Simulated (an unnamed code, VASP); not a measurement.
# TaRu in two plane-wave programs, part 2 of 2

Wanted: the spread between two codes on one cell, functional and k mesh. The cell is taken from a series of runs on this material, whose earlier steps may have relaxed, scaled, displaced or heated it; both programs get it as it stands.

VASP 6.6.1 and the unnamed code.

So far: The starting structure; the unnamed code: zone-centre phonons, PBEsol.

## Step 3: VASP: zone-centre phonons, PBEsol

Level of this step: PBEsol; plane waves and PAW (Ta_pv, Ru_pv) (VASP).

The same cell, functional, mesh and smearing now go to VASP, with its own data sets.

Lines of VASP's logs that name or quote its potential files are left out.

INCAR

```
SYSTEM = TaRu
PREC = Accurate
ENCUT = 500
EDIFF = 1E-08
NELM = 120
ISMEAR = -1
SIGMA = 0.1
LREAL = .FALSE.
ALGO = Normal
GGA = PS
NBANDS = 18
LASPH = .TRUE.
LORBIT = 11
LWAVE = .FALSE.
LCHARG = .FALSE.
ISIF = 2
IBRION = 8
GGA_COMPAT = .FALSE.
KPAR = 2
```

POSCAR

```
TaRu
1.0
    3.0215277711      0.0000000000      0.0000000000
    0.0000000000      3.0215277711      0.0000000000
    0.0000000000      0.0000000000      3.3913102327
Ta Ru
1 1
Direct
    0.5000000000      0.5000000000      0.5000000000
    0.0000000000      0.0000000000      0.0000000000
```

KPOINTS

```
Automatic mesh
0
Gamma
16 16 16
0 0 0
```

Potentials, in the order of the species: Ta_pv and Ru_pv (PBE family, release 64).

Launch:

```console
$ mpirun -np 2 vasp_std
```

Numbers of over 12 decimals in the logs are rounded to 6 here.

Output:

```text
[banner, memory and clock lines left out]
running    2 mpi-ranks, on    1 nodes
 distrk:  each k-point on    1 cores,    2 groups
 distr:  one band on    1 cores,    1 groups

 POSCAR found type information on POSCAR TaRu
 POSCAR found :  2 types and       2 ions
|                                                                             |
|               ----> ADVICE to this user running VASP <----                  |
|                                                                             |
|     You enforced a specific xc type in the INCAR file but a different       |
|     [... a line on the potential file left out ...]
|     I HOPE YOU KNOW WHAT YOU ARE DOING!                                     |
|                                                                             |

 LDA part: xc-table for (Slater+PW92), standard interpolation
 POSCAR, INCAR and KPOINTS ok, starting setup
 FFT: planning ... GRIDC
 FFT: planning ... GRID_SOFT
 FFT: planning ... GRID
 WAVECAR not read
 entering main loop
       N       E                     dE             d eps       ncg     rms          rms(c)
DAV:   1     0.219696281716E+03    0.21970E+03   -0.14236E+04 14596   0.140E+03
DAV:   2    -0.193118042117E+02   -0.23901E+03   -0.23550E+03 16624   0.420E+02
DAV:   3    -0.245556556054E+02   -0.52439E+01   -0.51736E+01 16772   0.631E+01
DAV:   4    -0.246113649311E+02   -0.55709E-01   -0.55572E-01 16404   0.615E+00
DAV:   5    -0.246125481648E+02   -0.11832E-02   -0.11831E-02 17450   0.764E-01    0.195E+01
DAV:   6    -0.236084235393E+02    0.10041E+01   -0.22678E+00 15208   0.137E+01    0.780E+00
DAV:   7    -0.235146853907E+02    0.93738E-01   -0.21762E+00 15256   0.842E+00    0.439E+00
DAV:   8    -0.233342352280E+02    0.18045E+00   -0.10876E+00 15224   0.660E+00    0.755E-01
DAV:   9    -0.233297658130E+02    0.44694E-02   -0.15585E-02 15574   0.111E+00    0.182E-01
DAV:  10    -0.233295848666E+02    0.18095E-03   -0.54502E-04 18556   0.196E-01    0.590E-02
DAV:  11    -0.233295890152E+02   -0.41486E-05   -0.79885E-05 15436   0.574E-02    0.292E-02
DAV:  12    -0.233295829834E+02    0.60318E-05   -0.32634E-05 15300   0.375E-02    0.365E-03
DAV:  13    -0.233295826433E+02    0.34006E-06   -0.69213E-07 16528   0.617E-03    0.649E-04
DAV:  14    -0.233295827000E+02   -0.56642E-07   -0.32056E-08 16004   0.148E-03    0.293E-04
DAV:  15    -0.233295827007E+02   -0.70804E-09   -0.82592E-10  7776   0.244E-04
   1 F= -.23329583E+02 E0= -.23298113E+02  d E =-.629388E-01
 Linear response reoptimize wavefunctions to high precision
DAV:   1    -0.233295827081E+02   -0.73928E-08   -0.48328E-10  8004   0.181E-04
DAV:   2    -0.233295827081E+02   -0.90949E-11   -0.65212E-11  7564   0.564E-05
 Linear response DOF=           4
 Linear response progress:
  Degree of freedom:   1/  4
       N       E                     dE             d eps       ncg     rms          rms(c)
RMM:   1    -0.146251750938E+00   -0.14625E+00    0.11761E+01 27390   0.242E+01
RMM:   2    -0.175496314887E+00   -0.29245E-01   -0.30582E-02 38943   0.133E+00    0.117E-01
RMM:   3    -0.174595393529E+00    0.90092E-03   -0.22665E-03 42993   0.280E-01    0.607E-02
RMM:   4    -0.173851378154E+00    0.74402E-03   -0.28698E-04 46402   0.117E-01    0.224E-02
RMM:   5    -0.173649906414E+00    0.20147E-03   -0.27510E-05 49328   0.327E-02    0.746E-03
RMM:   6    -0.173592266530E+00    0.57640E-04   -0.62274E-06 47101   0.106E-02    0.114E-03
RMM:   7    -0.173590105949E+00    0.21606E-05   -0.28043E-06 50370   0.401E-03    0.821E-04
RMM:   8    -0.173589112344E+00    0.99360E-06   -0.10237E-06 46380   0.188E-03    0.296E-04
RMM:   9    -0.173590542660E+00   -0.14303E-05   -0.37197E-07 49580   0.977E-04    0.107E-04
RMM:  10    -0.173591444346E+00   -0.90169E-06   -0.27393E-07 50065   0.536E-04    0.450E-05
RMM:  11    -0.173591791462E+00   -0.34712E-06   -0.15527E-07 47908   0.340E-04    0.140E-05
RMM:  12    -0.173591748469E+00    0.42993E-07   -0.89923E-08 48674   0.207E-04    0.721E-06
RMM:  13    -0.173591791913E+00   -0.43444E-07   -0.51419E-08 52060   0.134E-04    0.398E-06
RMM:  14    -0.173591814952E+00   -0.23039E-07   -0.24593E-08 46960   0.925E-05    0.287E-06
RMM:  15    -0.173591782861E+00    0.32091E-07   -0.19688E-08 43157   0.657E-05    0.331E-06
RMM:  16    -0.173591793350E+00   -0.10488E-07   -0.77039E-09 40417   0.465E-05    0.294E-06
RMM:  17    -0.173591798240E+00   -0.48901E-08   -0.62035E-09 29423   0.350E-05    0.289E-06
 first order change of Fermi-energy  -0.29874E-03
 force on displaced ion       1 direction 1 :  -5.777   0.000   0.000
 Linear response progress:
  Degree of freedom:   2/  4
       N       E                     dE             d eps       ncg     rms          rms(c)
RMM:   1    -0.160125890708E+00   -0.16013E+00    0.11624E+01 15358   0.241E+01
RMM:   2    -0.191175210236E+00   -0.31049E-01   -0.32050E-02 21640   0.137E+00    0.120E-01
RMM:   3    -0.190512792148E+00    0.66242E-03   -0.21210E-03 23762   0.274E-01    0.646E-02
RMM:   4    -0.189847339251E+00    0.66545E-03   -0.33332E-04 24887   0.125E-01    0.192E-02
RMM:   5    -0.189717208044E+00    0.13013E-03   -0.40220E-05 27113   0.343E-02    0.863E-03
RMM:   6    -0.189643630485E+00    0.73578E-04   -0.92360E-06 25248   0.128E-02    0.205E-03
RMM:   7    -0.189642743891E+00    0.88659E-06   -0.37912E-06 26863   0.532E-03    0.102E-03
RMM:   8    -0.189645791643E+00   -0.30478E-05   -0.14540E-06 26982   0.230E-03    0.425E-04
RMM:   9    -0.189646551429E+00   -0.75979E-06   -0.18255E-06 27391   0.115E-03    0.121E-04
RMM:  10    -0.189646973628E+00   -0.42220E-06   -0.58802E-07 27058   0.622E-04    0.436E-05
RMM:  11    -0.189647178711E+00   -0.20508E-06   -0.49016E-07 27966   0.360E-04    0.223E-05
RMM:  12    -0.189647383501E+00   -0.20479E-06   -0.25188E-07 26484   0.237E-04    0.613E-06
RMM:  13    -0.189647351538E+00    0.31963E-07   -0.21831E-07 28133   0.148E-04    0.551E-06
RMM:  14    -0.189647386419E+00   -0.34881E-07   -0.97180E-08 25192   0.104E-04    0.103E-06
RMM:  15    -0.189647390915E+00   -0.44963E-08   -0.88607E-08 26614   0.702E-05    0.177E-06
 first order change of Fermi-energy  -0.85372E-03
 force on displaced ion       1 direction 3 :  -0.000  -0.000  -5.336
 Linear response progress:
  Degree of freedom:   3/  4
       N       E                     dE             d eps       ncg     rms          rms(c)
RMM:   1    -0.550638872836E+00   -0.55064E+00    0.32373E+00 27764   0.528E+01
RMM:   2    -0.657506328162E+00   -0.10687E+00   -0.13696E-01 40585   0.270E+00    0.183E-01
RMM:   3    -0.656986517450E+00    0.51981E-03   -0.38662E-03 42864   0.392E-01    0.102E-01
RMM:   4    -0.656338871351E+00    0.64765E-03   -0.59668E-04 46680   0.186E-01    0.312E-02
RMM:   5    -0.656212926639E+00    0.12594E-03   -0.84517E-05 51688   0.516E-02    0.143E-02
RMM:   6    -0.656190979655E+00    0.21947E-04   -0.12212E-05 48034   0.200E-02    0.200E-03
RMM:   7    -0.656195034684E+00   -0.40550E-05   -0.35952E-06 49912   0.603E-03    0.156E-03
RMM:   8    -0.656197960127E+00   -0.29254E-05   -0.15671E-06 47643   0.259E-03    0.916E-04
RMM:   9    -0.656201951392E+00   -0.39913E-05   -0.97095E-07 52160   0.133E-03    0.177E-04
RMM:  10    -0.656202265695E+00   -0.31430E-06   -0.62247E-07 51043   0.651E-04    0.112E-04
RMM:  11    -0.656202729975E+00   -0.46428E-06   -0.46988E-07 54480   0.360E-04    0.436E-05
RMM:  12    -0.656202808795E+00   -0.78820E-07   -0.30175E-07 50369   0.220E-04    0.301E-05
RMM:  13    -0.656202911786E+00   -0.10299E-06   -0.21123E-07 50183   0.149E-04    0.494E-06
RMM:  14    -0.656202888693E+00    0.23093E-07   -0.15292E-07 54211   0.945E-05    0.580E-06
RMM:  15    -0.656202894279E+00   -0.55861E-08   -0.13266E-07 46102   0.663E-05    0.808E-07
RMM:  16    -0.656202899293E+00   -0.50134E-08   -0.10596E-07 37287   0.478E-05    0.352E-06
RMM:  17    -0.656202903659E+00   -0.43666E-08   -0.97653E-08 29147   0.368E-05    0.377E-06
 first order change of Fermi-energy   0.48855E-03
 force on displaced ion       2 direction 1 :  -5.788   0.000   0.000
 Linear response progress:
  Degree of freedom:   4/  4
       N       E                     dE             d eps       ncg     rms          rms(c)
RMM:   1    -0.568892997241E+00   -0.56889E+00    0.37374E+00 15552   0.529E+01
RMM:   2    -0.678860767899E+00   -0.10997E+00   -0.14073E-01 22611   0.271E+00    0.174E-01
RMM:   3    -0.678420747506E+00    0.44002E-03   -0.43198E-03 23551   0.425E-01    0.955E-02
RMM:   4    -0.677827140440E+00    0.59361E-03   -0.69473E-04 25089   0.208E-01    0.282E-02
RMM:   5    -0.677701087408E+00    0.12605E-03   -0.10150E-04 27033   0.612E-02    0.165E-02
RMM:   6    -0.677637306653E+00    0.63781E-04   -0.14683E-05 26785   0.230E-02    0.488E-03
RMM:   7    -0.677633244291E+00    0.40624E-05   -0.42761E-06 25057   0.886E-03    0.259E-03
RMM:   8    -0.677635486114E+00   -0.22418E-05   -0.95502E-07 26617   0.426E-03    0.120E-03
RMM:   9    -0.677636800408E+00   -0.13143E-05   -0.88838E-07 29331   0.196E-03    0.261E-04
RMM:  10    -0.677637725429E+00   -0.92502E-06   -0.35484E-07 27236   0.912E-04    0.122E-04
RMM:  11    -0.677638304913E+00   -0.57948E-06   -0.19664E-07 29582   0.479E-04    0.445E-05
RMM:  12    -0.677638631779E+00   -0.32687E-06   -0.55792E-08 26561   0.293E-04    0.165E-05
RMM:  13    -0.677638660516E+00   -0.28737E-07   -0.78740E-08 29294   0.184E-04    0.821E-06
RMM:  14    -0.677638680607E+00   -0.20092E-07   -0.13191E-08 29559   0.118E-04    0.438E-06
RMM:  15    -0.677638656281E+00    0.24326E-07   -0.24703E-08 25976   0.809E-05    0.327E-06
RMM:  16    -0.677638641647E+00    0.14634E-07   -0.44598E-09 23408   0.582E-05    0.472E-06
RMM:  17    -0.677638639980E+00    0.16671E-08   -0.13940E-08 18697   0.432E-05    0.676E-06
 first order change of Fermi-energy   0.99526E-03
 force on displaced ion       2 direction 3 :   0.000  -0.000  -5.351
 Linear response finished
```

Parts of OUTCAR (step 3):

```text
ion  position               nearest neighbor table
   1  0.500  0.500  0.500-   2 2.73   2 2.73   2 2.73   2 2.73   2 2.73   2 2.73   2 2.73   2 2.73

  LATTYP: Found a simple tetragonal cell.
 ALAT       =     3.0215277711
 C/A-ratio  =     1.1223826122

 Subroutine GETGRP returns: Found 16 space group operations
 (whereof 16 operations were pure point group operations)

The static configuration has the point symmetry D_4h.

 Found    405 irreducible k-points:

   k-points           NKPTS =    405   k-points in BZ     NKDIM =    405   number of bands    NBANDS=     18

   dimension x,y,z NGX =    24 NGY =   24 NGZ =   28
   dimension x,y,z NGXF=    48 NGYF=   48 NGZF=   56

   ENCUT  =  500.0 eV  36.75 Ry    6.06 a.u.   5.51  5.51  6.18*2*pi/ulx,y,z

   NELECT =      25.0000    total number of electrons

 k-points in reciprocal lattice and weights: Automatic mesh
   0.00000000  0.00000000  0.00000000       0.000
   0.06250000  0.00000000  0.00000000       0.001
   0.12500000  0.00000000  0.00000000       0.001
   0.18750000  0.00000000  0.00000000       0.001
   0.25000000  0.00000000  0.00000000       0.001
   0.31250000  0.00000000  0.00000000       0.001
   0.37500000  0.00000000  0.00000000       0.001
   0.43750000  0.00000000  0.00000000       0.001
   0.50000000  0.00000000  0.00000000       0.000
[...]
0.50000000  0.43750000  0.50000000       0.001
   0.50000000  0.50000000  0.50000000       0.000

 average (electrostatic) potential at core
       1 -33.4454       2 -70.3480

  Total        0.1144308      0.1144308      0.0221669      0.0000000      0.0000000      0.0000000
  in kB        5.9215125      5.9215125      1.1470831      0.0000000      0.0000000      0.0000000
  external PRESSURE =       4.3300360 kB  Pullay stress =       0.0000000 kB

  energy-cutoff  :      500.00
  volume of cell :       30.96
      direct lattice vectors                 reciprocal lattice vectors
     3.021527771  0.000000000  0.000000000     0.330958401  0.000000000  0.000000000
     0.000000000  3.021527771  0.000000000     0.000000000  0.330958401  0.000000000
     0.000000000  0.000000000  3.391310233     0.000000000  0.000000000  0.294871283

 POSITION                                       TOTAL-FORCE (eV/Angst)
 -----------------------------------------------------------------------------------
      1.51076      1.51076      1.69566         0.000000      0.000000      0.000000
      0.00000      0.00000      0.00000         0.000000      0.000000      0.000000
 -----------------------------------------------------------------------------------
    total drift:                                0.000000      0.000000     -0.000000

 Eigenvectors and eigenvalues of the dynamical matrix
 ----------------------------------------------------

   1 f  =    4.668896 THz    29.335540 2PiTHz  155.737616 cm-1    19.308995 meV
             X         Y         Z           dx          dy          dz
      1.510764  1.510764  1.695655     0.000000    0.598292    0.000000
      0.000000  0.000000  0.000000    -0.000000   -0.801278    0.000000

   2 f  =    4.668896 THz    29.335540 2PiTHz  155.737616 cm-1    19.308995 meV
             X         Y         Z           dx          dy          dz
      1.510764  1.510764  1.695655    -0.598292    0.000000    0.000000
      0.000000  0.000000  0.000000     0.801278   -0.000000    0.000000

   3 f  =    4.488481 THz    28.201956 2PiTHz  149.719599 cm-1    18.562856 meV
             X         Y         Z           dx          dy          dz
      1.510764  1.510764  1.695655     0.000000    0.000000   -0.598109
      0.000000  0.000000  0.000000     0.000000    0.000000    0.801414

   4 f/i=    0.002084 THz     0.013092 2PiTHz    0.069502 cm-1     0.008617 meV
             X         Y         Z           dx          dy          dz
      1.510764  1.510764  1.695655     0.018480    0.801065    0.000000
      0.000000  0.000000  0.000000     0.013798    0.598133    0.000000

   5 f/i=    0.002084 THz     0.013092 2PiTHz    0.069502 cm-1     0.008617 meV
             X         Y         Z           dx          dy          dz
      1.510764  1.510764  1.695655     0.801065   -0.018480    0.000000
      0.000000  0.000000  0.000000     0.598133   -0.013798    0.000000

   6 f/i=    0.003027 THz     0.019017 2PiTHz    0.100957 cm-1     0.012517 meV
             X         Y         Z           dx          dy          dz
      1.510764  1.510764  1.695655     0.000000    0.000000    0.801414
      0.000000  0.000000  0.000000     0.000000    0.000000    0.598109

 ELASTIC MODULI CONTR FROM IONIC RELAXATION (kBar)
 Direction    XX          YY          ZZ          XY          YZ          ZX
 --------------------------------------------------------------------------------
 XX           0.0000      0.0000      0.0000      0.0000      0.0000      0.0000
 YY           0.0000      0.0000      0.0000      0.0000      0.0000      0.0000
 ZZ           0.0000      0.0000      0.0000      0.0000      0.0000      0.0000
 XY           0.0000      0.0000      0.0000      0.0000      0.0000      0.0000
 YZ           0.0000      0.0000      0.0000      0.0000      0.0000      0.0000
 ZX           0.0000      0.0000      0.0000      0.0000      0.0000      0.0000
 --------------------------------------------------------------------------------
```

This run has no spin polarisation. Its electron count is odd, so without a moment it is a metal by construction.

## Step 4: Comparison

Known differences besides the potentials themselves: the data sets hold 29 valence electrons in the unnamed code (on its PAW soft_1 files) and 25 in VASP; the cutoff is 420 eV in the unnamed code and 500 eV in VASP; the unnamed code makes its cores anew for this functional, VASP keeps those of its PBE data sets. Total energies have different zeros and are not compared.

Both answers:

```
                  quantity  unnamed  VASP  difference
     optical mode 1 (cm⁻¹)   147.6  149.7     -1.44 %
optical mode 2 to 3 (cm⁻¹)   154.9  155.7     -0.51 %
```

Modes are paired by rising frequency, not by their patterns, so a pair may set unlike modes beside each other; they are those without the splitting of longitudinal modes.

## Step 5: What came out

```
r.m.s. difference of the optical zone-centre modes, each program's sorted by frequency (zone-centre phonons, PBEsol) : 1.4 cm⁻¹
difference in optical mode 1 (zone-centre phonons, PBEsol)                                                           : -1.4 %
```

The r.m.s. difference of the optical zone-centre modes, each program's sorted by frequency is 1.4 cm⁻¹ (zone-centre phonons, PBEsol). The data sets hold unlike numbers of valence electrons (29 in the unnamed code and 25 in VASP), so part of the differences may come from the potentials. Among the rows given in per cent, the largest difference of the zone-centre phonons, PBEsol pair is in optical mode 1, -1.4 %. Such differences can come from data sets, numerical settings and the points named under the comparisons, not from the functional's error against experiment.

[Lines on the potential files, build, host, timing and source positions are cut from VASP's logs without a mark.]

[Logs are printed without paths, hosts, clocks, repeated set-up lines and the standing remarks that a program may print on its own settings, such as how far it seeks lower states.]

[Hosts, paths, dates, database ids (printed as entryN), source tags and the programs' standing remarks are cut or masked in the printed files.]

[VASP runs that did not converge can be left out without a line of their own.]
